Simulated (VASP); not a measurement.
# YS (Fm-3m) in VASP: single point with PBEsol

Aim: the single point of YS with PBEsol.

Everything below comes from runs of VASP 6.6.1. Logs are shortened: lines on timing, memory, paths and dates and some standing lists are left out, and cuts for length are marked.

## (1) The cell of the first run

Symmetry: Fm-3m, No. 225, cubic system. The conventional cell has a = 5.633 Å, b = 5.633 Å, c = 5.633 Å, α = 90.00°, β = 90.00°, γ = 90.00°. Y (site symmetry m-3m) has 6 S at 2.82 Å within 3.7 Å. Within 3.7 Å of S (site symmetry m-3m) lie 6 Y at 2.82 Å.

## (2) Single point, PBEsol

File INCAR:

```
SYSTEM = YS
ALGO = Normal
EDIFF = 1E-6
ENCUT = 500
GGA = PS
GGA_COMPAT = .FALSE.
ISIF = 2
ISMEAR = -1
LASPH = .TRUE.
LCHARG = .FALSE.
LREAL = .FALSE.
LWAVE = .FALSE.
NBANDS = 16
NELM = 120
PREC = Accurate
SIGMA = 0.1
```

File KPOINTS:

```
k-points
0
G
  15 15 15
  0 0 0
```

File POSCAR:

```
YS
1.0
    0.0000000000      2.8166763066      2.8166763066
    2.8166763066      0.0000000000      2.8166763066
    2.8166763066      2.8166763066      0.0000000000
Y S
1 1
Direct
    0.5000000000      0.5000000000      0.5000000000
    0.0000000000      0.0000000000      0.0000000000
```

Potentials or basis: VASP PAW PBE potentials, release 64 (Y_sv, S).

Launch:

```sh
> cat potpaw_PBE.64/Y_sv/POTCAR potpaw_PBE.64/S/POTCAR > POTCAR
> mpirun -np 1 vasp_std > vasp.out
```

OUTCAR:

```text
SYSTEM = YS
   EDIFF = 1E-6
   ENCUT = 500
   GGA = PS
   ISIF = 2
   ISMEAR = -1
   LASPH = .TRUE.
   LREAL = .FALSE.
   NELM = 120
   PREC = Accurate

 ion  position               nearest neighbor table
   1  0.500  0.500  0.500-   2 2.82   2 2.82   2 2.82   2 2.82   2 2.82   2 2.82
   2  0.000  0.000  0.000-   1 2.82   1 2.82   1 2.82   1 2.82   1 2.82   1 2.82

  LATTYP: Found a face centered cubic cell.
 ALAT       =     5.6333526132

  Lattice vectors:

 A1 = (   0.0000000000,   2.8166763066,   2.8166763066)
 A2 = (   2.8166763066,   0.0000000000,   2.8166763066)
 A3 = (   2.8166763066,   2.8166763066,   0.0000000000)

Analysis of symmetry for initial positions (statically):
=====================================================================
 Subroutine PRICEL returns:
 Original cell was already a primitive cell.

 Routine SETGRP: Setting up the symmetry group for a
 face centered cubic supercell.

 Subroutine GETGRP returns: Found 48 space group operations
 (whereof 48 operations were pure point group operations)
 out of a pool of 48 trial point group operations.

The static configuration has the point symmetry O_h .

Analysis of symmetry for dynamics (positions and initial velocities):
=====================================================================
 Subroutine PRICEL returns:
 Original cell was already a primitive cell.

 Routine SETGRP: Setting up the symmetry group for a
 face centered cubic supercell.

 Subroutine GETGRP returns: Found 48 space group operations
 (whereof 48 operations were pure point group operations)
 out of a pool of 48 trial point group operations.

The dynamic configuration has the point symmetry O_h .

 Subroutine INISYM returns: Found 48 space group operations
 (whereof 48 operations are pure point group operations),
 and found     1 'primitive' translations

----------------------------------------------------------------------------------------

                                     Primitive cell

  volume of cell :      44.6931

  direct lattice vectors                    reciprocal lattice vectors
     0.000000000  2.816676307  2.816676307    -0.177514185  0.177514185  0.177514185
     2.816676307  0.000000000  2.816676307     0.177514185 -0.177514185  0.177514185
     2.816676307  2.816676307  0.000000000     0.177514185  0.177514185 -0.177514185

  length of vectors
     3.983381834  3.983381834  3.983381834     0.307463588  0.307463588  0.307463588

  position of ions in fractional coordinates (direct lattice)
     0.500000000  0.500000000  0.500000000
     0.000000000  0.000000000  0.000000000

  ion indices of the primitive-cell ions
   primitive index   ion index
                 1           1
                 2           2

----------------------------------------------------------------------------------------

 KPOINTS: k-points

Automatic generation of k-mesh.
 Grid dimensions read from file:
 generate k-points for:   15   15   15

 Generating k-lattice:

  Cartesian coordinates                     Fractional coordinates (reciprocal lattice)
    -0.011834279  0.011834279  0.011834279     0.066666667  0.000000000  0.000000000
     0.011834279 -0.011834279  0.011834279     0.000000000  0.066666667  0.000000000
     0.011834279  0.011834279 -0.011834279     0.000000000  0.000000000  0.066666667

  Length of vectors
     0.020497573  0.020497573  0.020497573

  Shift w.r.t. Gamma in fractional coordinates (k-lattice)
     0.000000000  0.000000000  0.000000000

 Subroutine IBZKPT returns following result:
 ===========================================

 Found    120 irreducible k-points:

 Following reciprocal coordinates:
            Coordinates               Weight
  0.000000  0.000000  0.000000      1.000000
  0.066667  0.000000  0.000000      8.000000
  0.133333  0.000000  0.000000      8.000000
  0.200000  0.000000  0.000000      8.000000
  0.266667  0.000000  0.000000      8.000000
  0.333333  0.000000  0.000000      8.000000
[... 16 lines left out ...]
  0.133333  0.133333  0.000000      6.000000
  0.200000  0.133333  0.000000     24.000000
 [... further k-points ...]
   k-points           NKPTS =    120   k-points in BZ     NKDIM =    120   number of bands    NBANDS=     16
   number of dos      NEDOS =    301   number of ions     NIONS =      2
   total plane-waves  NPLWV =  27000
   dimension x,y,z NGX =    30 NGY =   30 NGZ =   30
   dimension x,y,z NGXF=    60 NGYF=   60 NGZF=   60
   ions per type =               1   1
   NGX,Y,Z   is equivalent  to a cutoff of  12.52, 12.52, 12.52 a.u.
   NGXF,Y,Z  is equivalent  to a cutoff of  25.04, 25.04, 25.04 a.u.
 SYSTEM =  YS
   PREC   = accura    normal or accurate (medium, high low for compatibility)
   ISTART =      0    job   : 0-new  1-cont  2-samecut
   ICHARG =      2    charge: 1-file 2-atom 10-const
   ISPIN  =      1    spin polarized calculation?
   LNONCOLLINEAR =      F non collinear calculations
   LSORBIT =      F    spin-orbit coupling
   LASPH  =      T    aspherical Exc in radial PAW
   ENCUT  =  500.0 eV  36.75 Ry    6.06 a.u.   7.26  7.26  7.26*2*pi/ulx,y,z
   NELM   =    120;   NELMIN=  2; NELMDL= -5     # of ELM steps
   EDIFF  = 0.1E-05   stopping-criterion for ELM
   LREAL  =      F    real-space projection
[... 7 lines left out ...]
   TEBEG  =    0.0;   TEEND  =   0.0 temperature during run
   PSTRESS=    0.0 pullay stress
   NELECT =      17.0000    total number of electrons
   NUPDOWN=      -1.0000    fix difference up-down
   EMIN   =  10.00;   EMAX   =-10.00  energy-range for DOS
   EFERMI =   0.00;   METHOD = LEGACY
   ISMEAR =    -1;   SIGMA  =   0.10  broadening in eV -4-tet -1-fermi 0-gaus
   EFERMI_NEDOS =   21; number of points for ismear=-14 and -15
   IALGO  =     38    algorithm
   IMIX   =      4    mixing-type and parameters
     AMIX     =   0.40;   BMIX     =  1.00
     AMIX_MAG =   1.60;   BMIX_MAG =  1.00
  volume/ion in A,a.u.               =      22.35       150.80
  Fermi-wavevector in a.u.,A,eV,Ry     =   1.186163  2.241522 19.143146  1.406982
  Thomas-Fermi vector in A             =   2.322341
   LORBIT       =      0    0 simple, 1 ext, 2 COOP (PROOUT), +10 PAW based schemes
   GGA     = PS    functional components
   LHFCALC =     F    Hartree Fock is set to
   AEXX    =    0.0000 exact exchange contribution
   IVDW    =     0    specifies the selected vdW correction
   LEPSILON=     F    determine dielectric tensor
   LRPA    =     F    only Hartree local field effects (RPA)
 non-spin polarized calculation
  energy-cutoff  :      500.00
  volume of cell :       44.69
 maximum number of plane-waves:      1155
 NGX is ok and might be reduce to    30
   NGX = 15   NGY = 15   NGZ = 15

 number of electron      17.0000001 magnetization

 Free energy of the ion-electron system (eV)
  ---------------------------------------------------
  ext. energy  EPLUGINS =         0.00000000
  ---------------------------------------------------
  free energy    TOTEN  =       -15.38294963 eV

  energy without entropy =      -15.35092775  energy(sigma->0) =      -15.36693869

 E-fermi :   6.1673     XC(G=0): -10.3289

 val. band max:        6.1520634682   @ k =   0.2667   0.0667   0.0000
 cond. band min:       6.1759210854   @ k =  -0.1333   0.0667   0.0000
 fundamental gap:      0.0238576172
 Fermi energy:         6.1672876260

 k-point     1 :       0.0000    0.0000    0.0000
  band No.  band energies     occupation
      1     -37.3754      2.00000
      2     -17.3246      2.00000
      3     -17.3246      2.00000
      4     -17.3246      2.00000
      5      -8.6845      2.00000
      6       2.7468      2.00000
[... 8 lines left out ...]
     15      12.7955      0.00000
     16      18.0235      0.00000

 k-point     2 :       0.0667    0.0000    0.0000
  band No.  band energies     occupation
      1     -37.3745      2.00000
      2     -17.3392      2.00000
      3     -17.3257      2.00000
      4     -17.3257      2.00000
      5      -8.6423      2.00000
      6       2.4923      2.00000
[... 8 lines left out ...]
     15      12.9868      0.00000
     16      17.5616      0.00000

 k-point     3 :       0.1333    0.0000    0.0000
  band No.  band energies     occupation
      1     -37.3721      2.00000
      2     -17.3799      2.00000
      3     -17.3288      2.00000
      4     -17.3288      2.00000
      5      -8.5219      2.00000
      6       1.8982      2.00000
[... 8 lines left out ...]
     15      13.4904      0.00000
     16      16.6327      0.00000

 k-point     4 :       0.2000    0.0000    0.0000
  band No.  band energies     occupation
      1     -37.3685      2.00000
      2     -17.4388      2.00000
      3     -17.3334      2.00000
      4     -17.3334      2.00000
      5      -8.3398      2.00000
      6       1.2009      2.00000
[... 8 lines left out ...]
     15      13.9466      0.00000
     16      15.9998      0.00000

 k-point     5 :       0.2667    0.0000    0.0000
  band No.  band energies     occupation
      1     -37.3644      2.00000
      2     -17.5049      2.00000
      3     -17.3386      2.00000
      4     -17.3386      2.00000
      5      -8.1227      2.00000
      6       0.5320      2.00000
[... 8 lines left out ...]
     15      13.7180      0.00000
     16      15.0120      0.00000

 k-point     6 :       0.3333    0.0000    0.0000
  band No.  band energies     occupation
      1     -37.3605      2.00000
      2     -17.5666      2.00000
      3     -17.3436      2.00000
      4     -17.3436      2.00000
      5      -7.9050      2.00000
      6      -0.0357      2.00000
[... 8 lines left out ...]
     15      13.5084      0.00000
     16      13.9068      0.00000
[... 267 lines left out ...]
 k-point    21 :      -0.1333    0.0667    0.0000
  band No.  band energies     occupation
      1     -37.3703      2.00000
      2     -17.4034      2.00000
      3     -17.3405      2.00000
      4     -17.3270      2.00000
      5      -8.4376      2.00000
      6       1.5164      2.00000
[... 8 lines left out ...]
     15      13.8123      0.00000
     16      15.7993      0.00000

 k-point    22 :      -0.0667    0.0667    0.0000
  band No.  band energies     occupation
      1     -37.3731      2.00000
      2     -17.3594      2.00000
      3     -17.3328      2.00000
      4     -17.3251      2.00000
      5      -8.5752      2.00000
      6       2.1015      2.00000
[... 8 lines left out ...]
     15      13.2844      0.00000
     16      16.8516      0.00000

 k-point    23 :       0.1333    0.1333    0.0000
  band No.  band energies     occupation
      1     -37.3710      2.00000
      2     -17.3766      2.00000
      3     -17.3400      2.00000
      4     -17.3400      2.00000
      5      -8.4852      2.00000
      6       1.4886      2.00000
[... 8 lines left out ...]
     15      13.7368      0.00000
     16      16.4181      0.00000

 k-point    24 :       0.2000    0.1333    0.0000
  band No.  band energies     occupation
      1     -37.3683      2.00000
      2     -17.4134      2.00000
      3     -17.3475      2.00000
      4     -17.3445      2.00000
      5      -8.3703      2.00000
      6       1.0722      2.00000
[... 8 lines left out ...]
     15      14.2151      0.00000
     16      15.5672      0.00000

 [... further k-points ...]

------------------------ aborting loop because EDIFF is reached ----------------------------------------

  FORCE on cell =-STRESS in cart. coord.  units (eV):
  Direction    XX          YY          ZZ          XY          YZ          ZX
  --------------------------------------------------------------------------------------
  -------------------------------------------------------------------------------------
  Total       -2.2014055     -2.2014055     -2.2014055      0.0000000      0.0000000     -0.0000000
  in kB      -78.9168637    -78.9168637    -78.9168637      0.0000000      0.0000000     -0.0000000
  external PRESSURE =     -78.9168637 kB  Pullay stress =       0.0000000 kB

 VOLUME and BASIS-vectors are now :
 -----------------------------------------------------------------------------
  energy-cutoff  :      500.00
  volume of cell :       44.69
      direct lattice vectors                 reciprocal lattice vectors
     0.000000000  2.816676307  2.816676307    -0.177514185  0.177514185  0.177514185
     2.816676307  0.000000000  2.816676307     0.177514185 -0.177514185  0.177514185
     2.816676307  2.816676307  0.000000000     0.177514185  0.177514185 -0.177514185

 POSITION                                       TOTAL-FORCE (eV/Angst)
 -----------------------------------------------------------------------------------
      2.81668      2.81668      2.81668         0.000000      0.000000      0.000000
      0.00000      0.00000      0.00000        -0.000000     -0.000000     -0.000000
 -----------------------------------------------------------------------------------
    total drift:                                0.000000     -0.000000      0.000000

  FREE ENERGIE OF THE ION-ELECTRON SYSTEM (eV)
  ---------------------------------------------------
  free  energy   TOTEN  =       -15.3829496305 eV

  energy  without entropy=      -15.3509277458  energy(sigma->0) =      -15.36693869
```

Run time: 3.2 min. Hardware: 1 thread of Intel Xeon (Emerald Rapids), shared host; peak memory 0.25 GiB.

What came out:

```
Free energy            : -15.3829 eV
Pressure               : -7.9 GPa
Band gap on the k mesh : zero (an odd number of electrons rules out a gap without spin polarisation)
```

Caveat: the cell stands under tension; the PAW data sets were made with another functional, which shifts forces and pressure a little; an odd number of electrons without spin polarisation forces a metal; a magnetic or distorted state may lie lower.

The gap in the log of VASP goes by the Fermi energy; the results here count the filled bands.